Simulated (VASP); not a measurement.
## Dynamics of BrF3 at finite temperature

Aim: follow BrF3 in time and read averages from the run. The start is a cell from a database of measured crystal structures.

Main program and level: VASP 6.6.1; PBEsol; plane waves and PAW (Br, F).

Most raw output is cut from this account.

**1. Set-up**

The structure is orthorhombic, space group Cmc2_1 (No. 36). Conventional cell: a = 5.315 Å, b = 7.305 Å, c = 6.624 Å, α = 90.00°, β = 90.00°, γ = 90.00°. Br has 3 F at 1.71 to 1.89 Å nearest. F has 1 Br at 1.71 Å nearest. Nearest to F lie 1 Br at 1.89 Å. F has 1 Br at 1.77 Å nearest. Farther neighbours and most contacts between anions are not listed.

Coordinates:

```cif
data_structure
_symmetry_space_group_name_H-M 'Cmc2_1'
_symmetry_Int_Tables_number 36
_cell_length_a 5.3150
_cell_length_b 7.3050
_cell_length_c 6.6240
_cell_angle_alpha 90.000
_cell_angle_beta 90.000
_cell_angle_gamma 90.000
_cell_volume 257.18
loop_
_atom_site_label
_atom_site_type_symbol
_atom_site_symmetry_multiplicity
_atom_site_Wyckoff_symbol
_atom_site_fract_x
_atom_site_fract_y
_atom_site_fract_z
_atom_site_occupancy
Br1 Br 4 a 0.50000 0.15850 0.57200 1
F1 F 4 a 0.50000 0.25880 0.80520 1
F2 F 4 a 0.50000 0.93580 0.71680 1
F3 F 4 a 0.50000 0.38230 0.46800 1
```

**2. Relax the host**

The later steps need the crystal at this functional's own lattice; a raised cutoff keeps the stress reliable while the cell changes.

The input, INCAR:

```
SYSTEM = BrF3
PREC = Accurate
ENCUT = 520
EDIFF = 1E-06
NELM = 120
ISMEAR = 0
SIGMA = 0.1
LREAL = .FALSE.
ALGO = Normal
GGA = PS
NBANDS = 36
LORBIT = 11
LWAVE = .FALSE.
LCHARG = .FALSE.
KPAR = 4
IBRION = 2
NSW = 40
ISIF = 3
EDIFFG = -0.02
POTIM = 0.4
```

The input, POSCAR:

```
BrF3
1.0
    2.6575000000     -3.6525000000      0.0000000000
    2.6575000000      3.6525000000      0.0000000000
    0.0000000000      0.0000000000      6.6240000000
Br F
2 6
Direct
    0.6585000000      0.3415000000      0.4280000000
    0.3415000000      0.6585000000      0.9280000000
    0.7588000000      0.2412000000      0.1948000000
    0.2412000000      0.7588000000      0.6948000000
    0.4358000000      0.5642000000      0.2832000000
    0.5642000000      0.4358000000      0.7832000000
    0.8823000000      0.1177000000      0.5320000000
    0.1177000000      0.8823000000      0.0320000000
```

The input, KPOINTS:

```
Automatic mesh
0
Gamma
5 5 3
0 0 0
```

PAW data sets: Br and F (PBE family, release 64).

The run is started by

```bash
mpirun -np 4 vasp_std
```

Wall time 5.2 min (4 MPI ranks of Intel Xeon 6975P-C (Granite Rapids), shared host); peak memory 1.1 GiB.

Step by step (22 of 40):

```tsv
step	energy less that of the first step (eV)	largest force (eV/Å)	pressure (GPa)	volume (Å³)
1	0.0000	1.7739	5.22	128.59
3	-0.1671	0.3197	-0.27	131.40
5	-0.1672	0.3400	-0.03	131.26
7	-0.1875	0.3023	-0.56	131.26
8	-0.1968	0.2387	-0.60	130.89
10	-0.2470	0.4185	-0.43	127.55
12	-0.2508	0.4382	-0.14	127.03
14	-0.2689	0.1729	0.51	125.37
16	-0.2722	0.1420	0.33	125.70
18	-0.2738	0.2855	-0.57	127.01
20	-0.2812	0.1119	0.15	126.37
21	-0.2812	0.1209	0.17	126.37
23	-0.2840	0.1523	-0.09	126.84
25	-0.2863	0.1229	0.25	127.12
27	-0.2883	0.0824	0.11	127.83
29	-0.2890	0.0747	-0.18	128.18
31	-0.2903	0.0769	0.08	128.14
33	-0.2910	0.0576	0.01	128.26
34	-0.2913	0.0483	0.02	128.28
36	-0.2917	0.1371	0.06	128.53
38	-0.2922	0.0828	0.02	128.48
40	-0.2926	0.0643	-0.32	128.79
```

```tsv
conventional cell, symmetrised	before	after	change
a (Å)	5.315	5.471	+2.9 %
b (Å)	7.305	7.651	+4.7 %
c (Å)	6.624	6.154	-7.1 %
volume (Å³/atom)	16.07	16.10	+0.2 %
```

The atoms that moved most (Å, as changes of fractional coordinates times the final cell):

```tsv
atom	dx	dy	dz	length
F7	0.000	0.063	0.170	0.181
F8	0.000	-0.063	0.170	0.181
F3	0.000	-0.018	-0.130	0.131
F4	0.000	0.018	-0.130	0.131
F5	0.000	0.056	-0.091	0.107
F6	0.000	-0.056	-0.091	0.107
Br2	0.000	0.015	0.051	0.053
Br1	0.000	-0.015	0.051	0.053
```

The relaxed structure:

```xyz
8
Lattice="2.7353 -3.8256 0.0000 2.7353 3.8256 0.0000 0.0000 0.0000 6.1539" Properties=species:S:1:pos:R:3 pbc="T T T"
Br    2.7353   -1.2275    2.6852
Br    2.7353    1.2275    5.7621
F     2.7353   -1.9979    1.0690
F     2.7353    1.9979    4.1460
F     2.7353    0.5468    1.6517
F     2.7353   -0.5468    4.7287
F     2.7353   -2.8620    3.4434
F     2.7353    2.8620    0.3665
```

The run used up its steps with a largest force of 0.06 eV/Å at its last finished step, so it is continued.

**3. Going on with the relaxation**

The relaxation goes on from where it stopped.

INCAR: that of step 2 with these lines changed.

```diff
@@ -15,3 +15,3 @@
 KPAR = 4
-IBRION = 2
+IBRION = 1
 NSW = 40
@@ -19,2 +19,2 @@
 EDIFFG = -0.02
-POTIM = 0.4
+POTIM = 0.3
```

The input, POSCAR:

```
BrF3
1.0
    2.7352744430     -3.8255784149      0.0000000000
    2.7352744430      3.8255784149      0.0000000000
    0.0000000000      0.0000000000      6.1539391701
Br F
2 6
Direct
    0.6604371329      0.3395628671      0.4363314126
    0.3395628671      0.6604371329      0.9363314126
    0.7611247556      0.2388752444      0.1737127091
    0.2388752444      0.7611247556      0.6737127091
    0.4285356503      0.5714643497      0.2684042539
    0.5714643497      0.4285356503      0.7684042539
    0.8740662966      0.1259337034      0.5595516245
    0.1259337034      0.8740662966      0.0595516245
```

KPOINTS is that of step 2.

The run is started by

```bash
mpirun -np 4 vasp_std
```

Elapsed: 3.4 min, on 4 MPI ranks; peak memory 1.1 GiB.

The gap is read on the k-mesh alone, so it is an upper bound where the band edges lie off the mesh. The PAW data sets were made with PBE, which is usual practice but a small mismatch for other functionals. The run keeps the 4 symmetry operations of its start, so it cannot find a distortion of lower symmetry.

Relaxation path (22 of 38):

```tsv
step	energy less that of the first step (eV)	largest force (eV/Å)	pressure (GPa)	volume (Å³)
1	0.0000	0.0609	-0.06	128.79
3	-0.0014	0.0532	0.05	128.90
5	-0.0035	0.0419	0.09	129.50
6	-0.0047	0.0434	0.11	130.01
8	-0.0045	0.0404	0.06	129.89
10	-0.0054	0.0377	0.07	130.28
12	-0.0065	0.0329	0.02	130.81
13	-0.0066	0.0315	0.01	130.83
15	-0.0067	0.0316	0.01	130.84
17	-0.0066	0.0327	0.02	130.82
19	-0.0069	0.0308	0.00	130.88
20	-0.0063	0.0311	0.02	130.80
22	-0.0060	0.0320	0.02	130.76
24	-0.0057	0.0331	0.01	130.73
26	-0.0060	0.0304	0.03	130.76
27	-0.0051	0.0326	0.01	130.66
29	-0.0074	0.0272	0.05	130.90
31	-0.0071	0.0274	0.02	130.90
33	-0.0072	0.0274	0.01	130.92
34	-0.0069	0.0289	0.02	130.86
36	-0.0077	0.0250	0.03	131.00
38	-0.0096	0.0192	0.02	131.40
```

```tsv
conventional cell, symmetrised	before	after	change
a (Å)	5.471	5.559	+1.6 %
b (Å)	7.651	7.781	+1.7 %
c (Å)	6.154	6.075	-1.3 %
volume (Å³/atom)	16.10	16.42	+2.0 %
```

The atoms that moved most (Å, as changes of fractional coordinates times the final cell):

```tsv
atom	dx	dy	dz	length
F7	0.000	0.040	0.033	0.052
F8	0.000	-0.040	0.033	0.052
F5	0.000	-0.025	-0.019	0.032
F6	0.000	0.025	-0.019	0.032
F4	0.000	0.022	-0.010	0.025
F3	0.000	-0.022	-0.010	0.025
Br1	0.000	-0.005	-0.004	0.006
Br2	0.000	0.005	-0.004	0.006
```

The relaxed structure:

```xyz
8
Lattice="2.7797 -3.8904 0.0000 2.7797 3.8904 0.0000 0.0000 0.0000 6.0754" Properties=species:S:1:pos:R:3 pbc="T T T"
Br    2.7797   -1.2533    2.6470
Br    2.7797    1.2533    5.6847
F     2.7797   -2.0542    1.0453
F     2.7797    2.0542    4.0830
F     2.7797    0.5309    1.6114
F     2.7797   -0.5309    4.6491
F     2.7797   -2.8710    3.4327
F     2.7797    2.8710    0.3950
```

A gap read on the k-mesh alone can miss the band edges.

Numbers from this step:

| Quantity | Value |
| --- | --- |
| electronic cycles | 237 |
| electrons | 56 |
| free energy (TOTEN) | -22.92 eV |
| Fermi energy | -0.4105 eV |
| labelled metallic, from the levels on this mesh | no |
| gap on the k-mesh | 2.125 eV |
| least direct gap on the k-mesh | 2.362 eV |

The run ended after 38 ionic steps, 0.010 eV below its first step, once forces and stress met EDIFFG = -0.02.

**4. Molecular dynamics**

System of this step: BrF3. Symmetry: Cmc2_1, No. 36, orthorhombic system. The conventional cell has a = 5.559 Å, b = 7.781 Å, c = 6.075 Å, α = 90.00°, β = 90.00°, γ = 90.00°. Br has 2 F at 1.79 to 1.80 Å nearest. F has 1 Br at 1.79 Å nearest. F has 1 Br at 2.06 Å nearest. Nearest to F lie 1 Br at 1.80 Å. Farther neighbours and most contacts between anions are not listed.

Few k-points, a looser threshold and, at fixed cell, a modest cutoff make many steps affordable, at some cost in the accuracy of forces and more in that of pressure. The electronic smearing is set to the highest ionic temperature of the stage, and to no less than 300 K.

The input, INCAR:

```
SYSTEM = BrF3
PREC = Normal
ENCUT = 340
EDIFF = 1E-04
NELM = 120
ISMEAR = -1
SIGMA = 0.0259
LREAL = Auto
ALGO = VeryFast
GGA = PS
LWAVE = .FALSE.
LCHARG = .FALSE.
NCORE = 4
IBRION = 0
NSW = 250
POTIM = 1
TEBEG = 100
TEEND = 100
ISYM = 0
ISIF = 2
NELMIN = 4
MAXMIX = 40
NBLOCK = 1
RANDOM_SEED = 725464 0 0
NWRITE = 1
MDALGO = 4
NHC_NCHAINS = 3
NHC_PERIOD = 40
```

The input, POSCAR:

```
BrF3
1.0
    0.0000000000      7.7807234118      6.0754066047
    0.0000000000     -7.7807234118      6.0754066047
    5.5593924034      0.0000000000     -6.0754066047
Br F
8 24
Direct
    0.3873117586      0.5483866996      0.5000000000
    0.8873117586      0.0483866997      0.5000000000
    0.8873117586      0.5483866997      0.0000000000
    0.3873117586      0.0483866997      0.0000000000
    0.7983866996      0.6373117586      0.5000000000
    0.2983866997      0.1373117585      0.5000000000
    0.2983866997      0.6373117586      0.0000000000
    0.7983866997      0.1373117586      0.0000000000
    0.2040190037      0.4680298582      0.5000000000
    0.7040190037      0.9680298582      0.5000000000
    0.7040190037      0.4680298582      0.0000000000
    0.2040190037      0.9680298582      0.0000000000
    0.7180298582      0.4540190037      0.5000000000
    0.2180298582      0.9540190037      0.5000000000
    0.2180298582      0.4540190037      0.0000000000
    0.7180298582      0.9540190037      0.0000000000
    0.4167318122      0.3485024724      0.5000000000
    0.9167318122      0.8485024724      0.5000000000
    0.9167318122      0.3485024724      0.0000000000
    0.4167318122      0.8485024724      0.0000000000
    0.5985024724      0.6667318122      0.5000000000
    0.0985024724      0.1667318122      0.5000000000
    0.0985024724      0.6667318122      0.0000000000
    0.5985024724      0.1667318122      0.0000000000
    0.3480156198      0.7170027756      0.5000000000
    0.8480156198      0.2170027756      0.5000000000
    0.8480156198      0.7170027756      0.0000000000
    0.3480156198      0.2170027756      0.0000000000
    0.4670027756      0.0980156198      0.5000000000
    0.9670027756      0.5980156198      0.5000000000
    0.9670027756      0.0980156198      0.0000000000
    0.4670027756      0.5980156198      0.0000000000
```

The input, KPOINTS:

```
Automatic mesh
0
Gamma
1 1 1
0 0 0
```

The run is started by

```bash
mpirun -np 4 vasp_gam
```

It took 6.7 min on 4 MPI ranks; peak memory 0.68 GiB.

Rows from the run:

```tsv
time (fs)	T (K)	potential (meV/atom)
1.0	100	0.0
18.0	63	4.8
34.0	53	7.1
51.0	68	6.7
67.0	78	6.8
84.0	85	7.2
101.0	69	10.6
117.0	101	8.5
134.0	91	11.3
150.0	84	13.6
167.0	88	14.7
184.0	100	15.0
200.0	116	14.2
217.0	115	15.1
233.0	137	11.9
250.0	91	15.9
```

Mean square displacement at the end: Br 0.030 Å², F 0.083 Å².

Positions (Å) and forces (eV/Å) at 250.0 fs:

```xyz
32
Lattice="0.000 7.781 6.075 0.000 -7.781 6.075 5.559 0.000 -6.075" Properties=species:S:1:pos:R:3:forces:R:3 pbc="T T T"
Br    2.781   -1.220    2.568   -0.476   -0.238    0.673
Br    2.697    6.768    2.660   -0.118   -0.287   -0.238
Br    0.082    2.577    8.753    0.291   -0.284    0.363
Br    5.446    2.675   -3.339    0.201    0.639    1.872
Br    2.764    1.195    5.524    0.012   -0.133    0.005
Br    2.661    1.318   -0.332   -0.592   -0.293    0.586
Br    0.123   -2.802    5.719    0.078    0.055    0.096
Br    0.171    5.113    5.773   -0.653   -0.222   -0.271
F     2.892   -1.798    0.916    0.214   -0.584   -0.662
F     2.890   -1.793    7.142    0.211   -0.076   -0.077
F     5.494    1.741    1.124   -0.089    0.186   -0.182
F     5.307   -5.845    1.210   -0.074   -0.622   -1.921
F     2.833    1.864    3.858    0.033   -0.032    0.123
F     2.790   -5.731    4.161    0.244    0.628   -0.749
F     0.097   -2.253    4.017    0.042    0.443    0.344
F     5.491   -1.990    4.140    0.080    0.180    0.108
F     2.360    0.512    1.545    0.106    0.333    0.297
F     2.623    0.740    7.572   -0.007    0.008    0.080
F     0.359    4.332    7.734    0.021   -0.109    0.058
F     0.018   -3.244    7.865    0.047   -0.515   -0.262
F     2.593   -0.682    4.609    0.024    0.156    0.047
F     2.244   -0.397   -1.497    0.331    0.066    0.342
F     0.253   -4.590    4.773   -0.123   -0.263   -0.008
F     0.093    3.322    4.811    0.134   -0.136   -0.068
F     2.895   -2.920    3.162    0.212    0.366   -0.073
F     2.878    5.139    3.388   -0.130    0.125    0.094
F     0.001    0.944    9.521   -0.161    0.296   -0.024
F     5.310    0.998   -2.633    0.135    0.427    0.047
F     2.771    2.920    0.508    0.203   -0.309   -0.215
F     2.973    2.853    6.159   -0.165    0.134   -0.036
F     0.098    6.736    6.537    0.103    0.152   -0.033
F     0.135   -1.122    6.376   -0.150   -0.087   -0.303
```

Numbers from this step:

| Property | Result |
| --- | --- |
| electronic cycles | 1017 |
| electrons | 224 |
| mean temperature over the second half | 103.3 K |
| mean potential energy over the second half | -2.881 eV/atom |

Second half of the stage. Table of pair distribution g(r) by r; read off at these points:

```tsv
r (Å)	F-F	F-Br	Br-Br
0.04	0	0	0
0.21	0	0	0
0.39	0	0	0
0.56	0	0	0
0.64	0	0	0
0.81	0	0	0
0.99	0	0	0
1.16	0	0	0
1.33	0	0	0
1.50	0	0	0
1.67	0	0.057	0
1.84	0	3.46	0
1.93	0	0.064	0
2.10	0	5.20	0
2.27	0	0.123	0
2.44	1.31	0	0
2.53	2.01	0	0
2.61	1.88	0	0
2.79	1.19	0	0
2.96	1.45	0.173	0
3.04	1.85	0.66	0
3.21	1.52	1.33	0
3.39	1.16	1.66	0
3.56	0.941	1.93	0
3.73	0.571	1.04	0.446
3.90	1.51	0.574	4.64
4.07	0.501	0.632	0.402
4.16	0.438	0.487	1.21
4.33	0.74	0.742	2.16
4.50	0.808	1.41	1.93
4.67	1.33	1.23	2.14
4.76	1.75	0.965	2.17
4.84	1.51	1.07	3.31
5.01	0.887	0.306	0.19
5.19	0.821	0.369	0.23
5.27	0.997	0.746	0
5.36	0.692	0.866	0.432
5.44	0.761	1.17	0.547
5.61	0.754	1.36	1.06
5.79	0.925	1.47	0.327
5.96	0.877	1.72	0.913
```

Beyond half the shortest lattice vector, 4.1 Å, g(r) counts periodic images.

From every step, with the plain mean of all displacements taken off; figures from the saved frames alone differ a little. The mean square displacement by time:

```tsv
time (fs)	Br (Å²)	F (Å²)
5	1.0e-4	3.0e-4
10	4.0e-4	0.001
15	9.0e-4	0.0021
20	0.0014	0.00325
25	0.0019	0.0046
30	0.0024	0.006
35	0.0029	0.0075
40	0.0035	0.0089
45	0.004	0.0101
50	0.00457	0.0113
55	0.0051	0.0126
60	0.0057	0.0141
65	0.0062	0.0161
70	0.00675	0.0183
75	0.00737	0.0204
80	0.0081	0.0226
85	0.00915	0.0248
90	0.0104	0.0268
95	0.0117	0.0288
100	0.0130	0.0306
105	0.0142	0.0326
110	0.0151	0.0349
115	0.0158	0.0376
120	0.0165	0.0407
125	0.0172	0.0438
130	0.0183	0.0467
135	0.0196	0.0493
140	0.0212	0.0513
145	0.0232	0.053
150	0.0252	0.0543
155	0.0271	0.0555
160	0.0288	0.0567
165	0.0301	0.0579
170	0.0311	0.0592
175	0.0319	0.0605
180	0.0326	0.0618
185	0.0333	0.0630
190	0.0338	0.0641
195	0.0343	0.0649
200	0.0345	0.0658
205	0.0345	0.067
210	0.0342	0.0685
215	0.0336	0.0704
220	0.0327	0.0725
225	0.0318	0.0747
230	0.0308	0.0771
235	0.0302	0.0794
240	0.0298	0.0813
245	0.0299	0.0824
```

**5. Outcome**

```yaml
stage_1_nhc_100_to_100_k: mean temperature over the second half 103 K
```

What this shows: Over the second half of the last stage the temperature averages 103 K, against a target of 100 K at its end. The stage lasts 249 fs, and over its second half the mean square displacements average 0.029 Å² for Br and 0.064 Å² for F. In the last stage some displacements still grow at the end, so the places and amplitudes are not settled. The run is short and the cell small, so averages carry sampling noise and a crystal can overheat past its melting point. Pair distances beyond half the cell's width count periodic images.

[Lines on the potential files, build, host, timing and source positions are cut from VASP's logs without a mark.]

[Logs are printed without paths, hosts, clocks, repeated set-up lines and the standing remarks that a program may print on its own settings, such as how far it seeks lower states.]

[Hosts, paths, dates, database ids (printed as entryN), source tags and the programs' standing remarks are cut or masked in the printed files.]

[Runs that stopped without an error message from VASP are left out.]
